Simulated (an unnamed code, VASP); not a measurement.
# Cross-check of SnC2 between VASP and the unnamed code

One calculation is typed for both programs; each brings its own data sets and cutoff. How far apart do they land? The cell is invented: As first built, before any earlier steps moved the atoms: it takes the CaC2 structure with some of its atoms replaced by other elements, volume scaled by an estimate. It may not be a known or stable phase. The cell comes out of the VASP series on this material, whose earlier steps may have relaxed, scaled or displaced it; both programs get it as it stands.

Method: plane waves, with VASP 6.6.1 beside it; relaxation of cell and atoms at PBE, in the unnamed code.

## 1. The structure

It takes space group R-3m (No. 166, trigonal). The conventional cell has a = 3.483 Å, b = 3.483 Å, c = 11.708 Å, α = 90.00°, β = 90.00°, γ = 120.00°. Nearest to Sn lie 6 C at 2.39 Å. Nearest to C lie 1 C at 1.33 Å and 3 Sn at 2.39 Å. As first built, before any earlier steps moved the atoms: sites of the CaC2 structure (space group 166) filled with other elements, volume scaled by an estimate. Farther neighbours are not listed.

As a file:

```xyz
3
Lattice="1.7415 1.0055 3.9025 -1.7415 1.0055 3.9025 0.0000 -2.0109 3.9025" Properties=species:S:1:pos:R:3 pbc="T T T"
Sn    0.0000    0.0000    0.0000
C     0.0000    0.0000    6.5168
C     0.0000    0.0000    5.1907
```

## 2. VASP: relaxation of cell and atoms, PBE

The relaxed volume is the usual yardstick between codes: its relative difference is about their pressure difference at one cell divided by the bulk modulus.

Lines of VASP's logs that name or quote its potential files are left out.

The input, INCAR:

```
SYSTEM = SnC2
PREC = Accurate
ENCUT = 520
EDIFF = 1E-06
NELM = 100
ISMEAR = -1
SIGMA = 0.05
LREAL = .FALSE.
ALGO = Normal
GGA = PE
LORBIT = 11
LWAVE = .FALSE.
LCHARG = .FALSE.
KPAR = 4
IBRION = 2
NSW = 60
ISIF = 3
EDIFFG = -0.01
```

The input, POSCAR:

```
SnC2
1.0
    1.7415100189      1.0054612956      3.9025001554
   -1.7415100189      1.0054612956      3.9025001554
    0.0000000000     -2.0109225911      3.9025001554
Sn C
1 2
Direct
    0.0000000000      0.0000000000      0.0000000000
    0.5566348964      0.5566348964      0.5566348964
    0.4433651036      0.4433651036      0.4433651036
```

The input, KPOINTS:

```
Automatic mesh
0
Gamma
8 8 8
0 0 0
```

The projector-augmented-wave data sets are Sn_d and C (PBE family, release 64).

The run is started by

```
mpirun -np 4 vasp_std
```

Numbers of over 12 decimals in the logs are rounded to 6 here.

The program printed:

```text
[banner, memory and clock lines left out]
running    4 mpi-ranks, on    1 nodes
 distrk:  each k-point on    1 cores,    4 groups
 distr:  one band on    1 cores,    1 groups

 POSCAR found type information on POSCAR SnC
 POSCAR found :  2 types and       3 ions
 LDA part: xc-table for (Slater+PW92), standard interpolation
 POSCAR, INCAR and KPOINTS ok, starting setup
 FFT: planning ... GRIDC
 FFT: planning ... GRID_SOFT
 FFT: planning ... GRID
 WAVECAR not read
 entering main loop
       N       E                     dE             d eps       ncg     rms          rms(c)
DAV:   1     0.148366152179E+03    0.14837E+03   -0.11566E+04  1993   0.202E+03
DAV:   2    -0.790682698722E+01   -0.15627E+03   -0.15304E+03  2181   0.435E+02
DAV:   3    -0.212983256876E+02   -0.13391E+02   -0.13215E+02  2531   0.112E+02
DAV:   4    -0.216139556587E+02   -0.31563E+00   -0.31523E+00  2331   0.192E+01
DAV:   5    -0.216237857974E+02   -0.98301E-02   -0.98294E-02  2893   0.313E+00    0.769E+00
DAV:   6    -0.193383341800E+02    0.22855E+01   -0.68799E+00  2740   0.263E+01    0.347E+00
DAV:   7    -0.192893823462E+02    0.48952E-01   -0.81001E-01  2587   0.575E+00    0.169E+00
DAV:   8    -0.192843572570E+02    0.50251E-02   -0.60027E-02  2398   0.298E+00    0.342E-01
DAV:   9    -0.192843816156E+02   -0.24359E-04   -0.77920E-03  2731   0.958E-01    0.911E-02
DAV:  10    -0.192845435360E+02   -0.16192E-03   -0.94510E-04  2349   0.332E-01    0.455E-02
DAV:  11    -0.192845861067E+02   -0.42571E-04   -0.10069E-04  2706   0.993E-02    0.163E-02
DAV:  12    -0.192845919459E+02   -0.58392E-05   -0.15172E-05  2286   0.585E-02    0.377E-03
DAV:  13    -0.192845918952E+02    0.50676E-07   -0.68753E-07  1962   0.903E-03
   1 F= -.19284592E+02 E0= -.19282278E+02  d E =-.192846E+02
[...]
2 F= -.19285025E+02 E0= -.19282628E+02  d E =-.433532E-03
[...]
3 F= -.19285046E+02 E0= -.19282630E+02  d E =-.453810E-03
[...]
4 F= -.19285119E+02 E0= -.19282646E+02  d E =-.730918E-04
 trial-energy change:   -0.000073  1 .order   -0.000073   -0.000329    0.000183
 step:   0.2127(harm=  0.2127)  dis= 0.00123  next Energy=   -19.285152 (dE=-0.106E-03)
 bond charge predicted
       N       E                     dE             d eps       ncg     rms          rms(c)
DAV:   1    -0.192851715619E+02   -0.53080E-04   -0.32079E-03  2027   0.606E-01    0.292E-02
DAV:   2    -0.192851600133E+02    0.11549E-04   -0.71847E-05  2685   0.124E-01    0.174E-02
DAV:   3    -0.192851526583E+02    0.73550E-05   -0.14393E-05  2391   0.853E-02    0.304E-03
DAV:   4    -0.192851521881E+02    0.47019E-06   -0.17984E-06  1757   0.175E-02
   5 F= -.19285152E+02 E0= -.19282700E+02  d E =-.106483E-03
 curvature:  -0.24 expect dE=-0.559E-05 dE for cont linesearch -0.140E-08
 trial: gam= 0.07008 g(F)=  0.748E-05 g(S)=  0.157E-04 ort =-0.363E-05 (trialstep = 0.307E+00)
 search vector abs. value=  0.338E-04
 reached required accuracy - stopping structural energy minimisation
```

OUTCAR, selected parts (step 2):

```text
ion  position               nearest neighbor table
   1  0.000  0.000  0.000-   2 2.39   2 2.39   3 2.39   3 2.39   2 2.39   3 2.39
   2  0.557  0.557  0.557-   3 1.33   1 2.39   1 2.39   1 2.39
   3  0.443  0.443  0.443-   2 1.33   1 2.39   1 2.39   1 2.39

  LATTYP: Found a trigonal (rhomboedric) cell.
 ALAT       =     4.3901386112
 COS(alpha) =     0.6852791647

 Subroutine GETGRP returns: Found 12 space group operations
 (whereof 12 operations were pure point group operations)

The static configuration has the point symmetry D_3d.

 Found     65 irreducible k-points:

   k-points           NKPTS =     65   k-points in BZ     NKDIM =     65   number of bands    NBANDS=     15

   dimension x,y,z NGX =    36 NGY =   36 NGZ =   36
   dimension x,y,z NGXF=    72 NGYF=   72 NGZF=   72

   ENCUT  =  520.0 eV  38.22 Ry    6.18 a.u.   8.16  8.16  8.16*2*pi/ulx,y,z

   NELECT =      22.0000    total number of electrons

 k-points in reciprocal lattice and weights: Automatic mesh
   0.00000000  0.00000000  0.00000000       0.002
   0.12500000  0.00000000  0.00000000       0.012
   0.25000000  0.00000000  0.00000000       0.012
   0.37500000  0.00000000  0.00000000       0.012
   0.50000000  0.00000000  0.00000000       0.006
   0.12500000  0.12500000  0.00000000       0.012
   0.25000000  0.12500000 -0.00000000       0.023
   0.37500000  0.12500000  0.00000000       0.023
   0.50000000  0.12500000  0.00000000       0.023
[...]
-0.37500000  0.50000000  0.37500000       0.012
   0.50000000  0.50000000  0.50000000       0.002

 average (electrostatic) potential at core
       1 -99.6277       2 -47.4303       3 -47.4303

 E-fermi :   7.5707

 k-point     1 :       0.0000    0.0000    0.0000
  band No.  band energies     occupation
    ...
      6      -8.1559      2.00000
      7      -1.2527      2.00000
      8       0.4557      2.00000
      9       4.7192      2.00000
     10       4.7192      2.00000
     11      10.5381      0.00000
     12      10.5381      0.00000
     13      10.8135      0.00000
     14      12.7239      0.00000
     15      14.2983      0.00000

 k-point     2 :       0.1250    0.0000    0.0000
  band No.  band energies     occupation
    ...
      6      -7.9987      2.00000
      7      -1.3298      2.00000
      8       0.7315      2.00000
      9       4.2445      2.00000
     10       4.6998      2.00000
     11       9.3085      0.00000
     12       9.7596      0.00000
     13      10.6870      0.00000
     14      13.1532      0.00000
     15      14.7523      0.00000

 k-point     3 :       0.2500    0.0000    0.0000
  band No.  band energies     occupation
    ...
      6      -7.5767      2.00000
      7      -1.4431      2.00000
      8       1.3397      2.00000
      9       3.1335      2.00000
     10       4.6782      2.00000
     11       7.7768      0.03188
     12       8.4838      0.00000
     13       9.9569      0.00000
     14      12.8953      0.00000
     15      15.3716      0.00000

  Total       -0.0221167     -0.0221167     -0.0004625      0.0000000     -0.0000000      0.0000000
  in kB       -0.8644094     -0.8644095     -0.0180744      0.0000000     -0.0000000      0.0000000
  external PRESSURE =      -0.5822978 kB  Pullay stress =       0.0000000 kB

  energy-cutoff  :      520.00
  volume of cell :       40.99
      direct lattice vectors                 reciprocal lattice vectors
     1.738088144  1.003485675  3.917219962     0.287672407  0.166087739  0.085094362
    -1.738088144  1.003485675  3.917219962    -0.287672407  0.166087739  0.085094362
    -0.000000000 -2.006971350  3.917219962     0.000000000 -0.332175478  0.085094362

 POSITION                                       TOTAL-FORCE (eV/Angst)
 -----------------------------------------------------------------------------------
      0.00000     -0.00000      0.00000        -0.000000     -0.000000      0.000000
     -0.00000      0.00000      6.53865        -0.000000      0.000000      0.008807
     -0.00000      0.00000      5.21301         0.000000     -0.000000     -0.008807
 -----------------------------------------------------------------------------------
    total drift:                               -0.000000      0.000000     -0.000000

  FREE ENERGIE OF THE ION-ELECTRON SYSTEM (eV)
  ---------------------------------------------------
  free  energy   TOTEN  =       -19.2851521881 eV

  energy  without entropy=      -19.2802473718  energy(sigma->0) =      -19.28269978

 reached required accuracy - stopping structural energy minimisation

 total charge
# of ion       s       p       d       tot
------------------------------------------
    1        1.150   0.986  10.104  12.240
    2        0.898   1.556   0.000   2.455
    3        0.898   1.556   0.000   2.455
--------------------------------------------------
tot          2.947   4.099  10.104  17.150

[... 3 further parts left out ...]
```

CONTCAR:

```
SnC2
   1.00000000000000
     1.7380881437344005    1.0034856749497858    3.9172199619224477
    -1.7380881437344005    1.0034856749497858    3.9172199619224477
    -0.0000000000000000   -2.0069713497993908    3.9172199619223504
  Sn              C
     1     2
Direct
     0.0000000000000000    0.0000000000000000    0.0000000000000000
     0.5564020805395739    0.5564020805395739    0.5564020805395739
     0.4435979194604261    0.4435979194604261    0.4435979194604260
```

## 3. The unnamed code: relaxation of cell and atoms, PBE

The unnamed code runs on its default PAW (the set named soft_2) files.

The same cell, functional, mesh and smearing now go to the unnamed code, which takes its cutoff from its data sets.

The input, input.yaml:

```yaml
crystal:
  lattice:
    - [1.7415100189, 1.0054612956, 3.9025001554]
    - [-1.7415100189, 1.0054612956, 3.9025001554]
    - [0.0, -2.0109225911, 3.9025001554]
  atoms:
    - { symbol: Sn, position: [0.0, 0.0, 0.0] }
    - { symbol: C, position: [0.5566348964, 0.5566348964, 0.5566348964] }
    - { symbol: C, position: [0.4433651036, 0.4433651036, 0.4433651036] }
hamiltonian:
  xc: pbe
  pseudopotentials: { kind: paw }
kpoints:
  mp_grid: { grid: [8, 8, 8] }
scf:
  occupations: { method: fermi_dirac, width: 0.05 }
relax:
  f_tol: 0.01
  max_steps: 60
  cell: { stress_tol: 0.05 }
output:
  forces: true
  stress: true
  write_density: true
  write_potential: true
  elf: true
  volumetric_format: npy
```

The run is started by

```
dft run input.yaml --threads 4 --pin off --max-ram 9216MiB --backend cpu --events-out ev --progress --plain --runs-dir out
```

The program printed:

```text
Engine: dft, aarch64-unknown-linux-gnu
Pseudopotentials: kind: paw
Pseudopotential: Sn, paw, valence charge 14, recommended cutoff 420 eV (normal), Sn.paw
Pseudopotential: C, paw, valence charge 4, recommended cutoff 420 eV (normal), C.paw
Functional definition: PBE
  parameter kappa = 0.804
  parameter beta = 0.066725
  exchange = pbe_x(kappa = kappa, mu = beta*pi^2/3)
  correlation = pbe_c(beta = beta)
Crystal: 3 atoms, lattice volume = 41.000 Å³
Basis set: ecut = 420 eV, 793 PW (Γ), exchange–correlation on 60×60×60 points (8 copies of the dense FFT grid, shifted against one another)
Bands: 15, of which v1, the nominal top of the filled ones, is band 11 counted from 1 (10 counted from 0)
Symmetry: 12 space group operations
Space group: R-3m (ITA 166), of the structure as read, at distance tolerance 3.4e-5 Å
k-points: 65 of 512
Non-local potential: Sn, projectors of the file, l = 0: 2, l = 1: 2, l = 2: 2, l = 3: 2
Non-local potential: C, projectors of the file, l = 0: 2, l = 1: 2, l = 2: 1
PAW form: soft (Blöchl's): semilocal exchange-correlation on the pseudo side does not see the compensation charge
PAW one-centre angular grid: Sn, 590 points (default); XC on 64 Gauss nodes
PAW one-centre angular grid: C, 110 points (default); XC on 64 Gauss nodes
Initial density: superposition of atomic densities (neutral atoms: chi_scale 0, normalization atom), corrected by the library's trained network
Initial wavefunctions: pseudopotential atomic-orbital guess
Functional: x = pbe(κ = 0.804, μ = 0.219515), c = pbe(β = 0.066725)
SCF iter   1: F=—  HF=-6523.090815 eV  |F-HF|=—  |Δ(HF+E_count)|=         —  Δρ=2.51e-3  dr2=2.43e-3  ethr=1.77e-3  ⟨swp⟩=6.0  Hψ=5451  notcnv=0
preconditioner: auto → Kerker (q_TF=auto, 2.459 Å⁻¹)  [metal: Δε(μ)=0.087 eV  Ē_g=17.854 eV  σ=0.050 eV  W_gap=0.35  n_scr=14 (ndim 8)  ℏωp=27.2 eV  f_vac=0.001  D(μ)=0.53/eV (n_scr^D=0)]
SCF iter   2: F=—  HF=-6523.091495 eV  |F-HF|=—  |Δ(HF+E_count)|=   6.80e-4  Δρ=1.53e-3  dr2=7.80e-4  ethr=1.10e-5  ⟨swp⟩=2.2  Hψ=2212  notcnv=0
SCF iter   3: F=—  HF=-6523.092084 eV  |F-HF|=—  |Δ(HF+E_count)|=   5.90e-4  Δρ=3.64e-4  dr2=5.09e-5  ethr=3.55e-6  ⟨swp⟩=2.8  Hψ=1675  notcnv=0
SCF iter   4: F=—  HF=-6523.092073 eV  |F-HF|=—  |Δ(HF+E_count)|=   1.15e-5  Δρ=1.71e-4  dr2=1.41e-5  ethr=2.31e-7  ⟨swp⟩=2.4  Hψ=1535  notcnv=0
SCF iter   5: F=—  HF=-6523.092080 eV  |F-HF|=—  |Δ(HF+E_count)|=   7.59e-6  Δρ=4.40e-5  dr2=1.23e-6  ethr=6.41e-8  ⟨swp⟩=2.6  Hψ=1684  notcnv=0
SCF iter   6: F=-6523.092081 eV  HF=-6523.092081 eV  |F-HF|=3.38e-8  |Δ(HF+E_count)|=   6.65e-7  Δρ=1.04e-5  dr2=4.17e-8  ethr=4.55e-10  ⟨swp⟩=7.2  Hψ=6324  notcnv=0
SCF 1 converged in 6 iterations: F = -6523.092081 eV  dr2 = 4.17e-8
  greatest PAW one-centre occupation: 0.992 electrons in one spin orbital (limit 2), on the Sn atom at site 0 (counted from 0), in its partial waves of l = 2
relax step   1: F+E_penalty+E_count = -6523.09208109 eV  Δ(F+E_penalty+E_count) = +0.000e0 eV  max|allowed force component| = 1.221e-1 eV/Å  Δτ_max = 0.0000 Å  P = -0.146 GPa  Ω = 41.000 Å³  (6 SCF iters, dr2 threshold 1.00e-7 eV, accepted)
[...]
relax step   2: F+E_penalty+E_count = -6523.09213606 eV  Δ(F+E_penalty+E_count) = -5.496e-5 eV  max|allowed force component| = 3.646e-2 eV/Å  Δτ_max = 0.0057 Å  P = -0.158 GPa  Ω = 40.936 Å³  energy of the carried Pulay correction = +1.163e-4 eV  (5 SCF iters, dr2 threshold 3.00e-7 eV, rejected (line search))
[...]
relax step   3: F+E_penalty+E_count = -6523.09277291 eV  Δ(F+E_penalty+E_count) = -6.918e-4 eV  max|allowed force component| = 7.603e-4 eV/Å  Δτ_max = 0.0033 Å  P = +0.030 GPa  Ω = 40.952 Å³  energy of the carried Pulay correction = +8.753e-5 eV  (7 SCF iters, accepted)
[...]
relax step   4: F+E_penalty+E_count = -6523.09264401 eV  Δ(F+E_penalty+E_count) = +1.289e-4 eV  max|allowed force component| = 8.519e-4 eV/Å  Δτ_max = 0.0000 Å  P = +0.028 GPa  Ω = 40.952 Å³  stress off target by 3.70e-2 GPa  SCF on the basis re-selected at this cell (its energy is not comparable with the rows above)  (4 SCF iters)
basis re-selected at this cell: Δ(F+E_penalty+E_count) = +1.289e-4 eV, ΔP = -0.003 GPa vs the last step (what re-selecting the basis moved, of the pressure what is left beyond the Pulay correction that the steps carried, after the strain that the cell walked since its last selection, with what the two solves' SCF thresholds leave and, on support functions, any second-order correction that the steps lacked; it is no m [...]
SCF converged after 4 iterations
Free energy (F): -6523.092644 eV
Harris-Foulkes:  -6523.092644 eV  (|F-HF|=4.55e-12)
Internal energy: -6523.087744 eV  (E = F + TS)
E sigma→0 (E₀):  -6523.090194 eV
Entropy (-TS):   -0.004900 eV (-1.633 meV/atom)
Fermi energy:    10.413302 eV
--- Per-component energies (eV) ---
  E_band       = -66.812000
  E_kinetic    = 360.529370
  E_local      = -1027.919719  (includes V_loc(G=0)·N_el)
  E_nonlocal   = 23.523928
  E_hartree    = 580.629298
  E_xc         = -476.437901
  E_vxc        = -212.379542  (∫ρ·V_xc dr)
  E_paw        = -4336.809264  (= ΣΔE_a)
  E_vpaw       = -371.824732  (= ΣTr[D̂ρ^β])
  E_aug_tail   = 0.000013  (compensation charges beyond the density's cutoff)
  E_ewald      = -1646.603468
  E_smearing   = -0.004900  (= −TS)
  E_closure    = 0.000000  (closes the sum)
  Σ components = -6523.092644   (vs F -6523.092644, Δ=0.00e0)
--- Forces (eV/Å), atoms counted from 1 ---
  atom   1  Sn     0.00000000     0.00000000     0.00000000
  atom   2  C     -0.00000000    -0.00000000    -0.00085194
  atom   3  C     -0.00000000     0.00000000     0.00085194
  max |Σ_I F_I| component: 7.40e-17 eV/Å
--- Stress (GPa, compression-positive) ---
        0.036993       0.000000       0.000000
        0.000000       0.036993      -0.000000
        0.000000      -0.000000       0.009209
  P = ⅓ Tr σ = 0.0277 GPa (0.277 kbar)
--- Band table (eV; the first three rows and the last of 65) ---
  k-point 0: bands = [... 7 lower, 3.2892, 7.5546, 7.5546, 13.3884, 13.3884, 13.6475, 15.5672, 17.1435]
  k-point 1: bands = [... 7 lower, 3.5640, 7.0782, 7.5353, 12.1548, 12.6078, 13.5237, 15.9965, 17.5983]
  k-point 2: bands = [... 7 lower, 4.1708, 5.9636, 7.5134, 10.6210, 11.3294, 12.7975, 15.7354, 18.2096]
  k-point 64: bands = [... 7 lower, 6.8540, 7.8104, 7.8104, 12.4879, 12.4879, 12.9742, 13.0286, 17.5494]
--- Relaxed structure (3 steps of the walk, 2 accepted, 1 SCFs on fresh bases) ---
  F+E_penalty+E_count = -6523.09264401 eV   max|allowed force component| = 8.519e-4 eV/Å   (the final SCF, on the basis selected at the relaxed cell)
  cell:  # Å, volume = 40.9519 Å³
    - [1.737593, 1.003200, 3.915499]
    - [-1.737593, 1.003200, 3.915499]
    - [0, -2.006400, 3.915499]
  atoms:
    - { symbol: Sn, position: [0, 0, 0] }
    - { symbol: C, position: [0.556351, 0.556351, 0.556351] }
    - { symbol: C, position: [0.443649, 0.443649, 0.443649] }
```

The job ended after 2.8 s (4 threads of Arm Neoverse V2, shared host; peak memory 0.37 GiB).

## 4. Differences

Known differences besides the PAW data sets themselves: both relaxations stop at a tolerance, which leaves soft axes loose, and VASP keeps its plane-wave basis; the cutoff is 420 eV in the unnamed code and 520 eV in VASP; VASP leaves aspherical gradient terms in its spheres out (LASPH is not set), the unnamed code keeps them; the unnamed code adds a Pulay correction to the stress that steers its cell, VASP none. Total energies have different zeros and are not compared.

Both answers:

```
                                         quantity  unnamed  VASP  difference
                                      volume (Å³)   40.95  40.99     -0.10 %
edge a after relaxation, in the typed setting (Å)   4.400  4.401     -0.04 %
```

The walks stopped with 0.03 GPa left in the unnamed code and -0.06 GPa in VASP; each walk ends within a tolerance, so the volume difference is uncertain by about these residues over the bulk modulus, most in soft cells.

## 5. Results

```
difference in volume (relaxation of cell and atoms, PBE) : -0.10 %
```

The difference in volume is -0.10 % (relaxation of cell and atoms, PBE), within the 1.2 % picked in this series as the mark of a large difference, as far as the stopping tolerances let one tell. How closely two codes agree says nothing of how well the functional describes the real material.

[Lines on the potential files, build, host, timing and source positions are cut from VASP's logs without a mark.]

[Logs are printed without paths, hosts, clocks, repeated set-up lines and the standing remarks that a program may print on its own settings, such as how far it seeks lower states.]

[Hosts, paths, dates, database ids (printed as entryN), source tags and the programs' standing remarks are cut or masked in the printed files.]
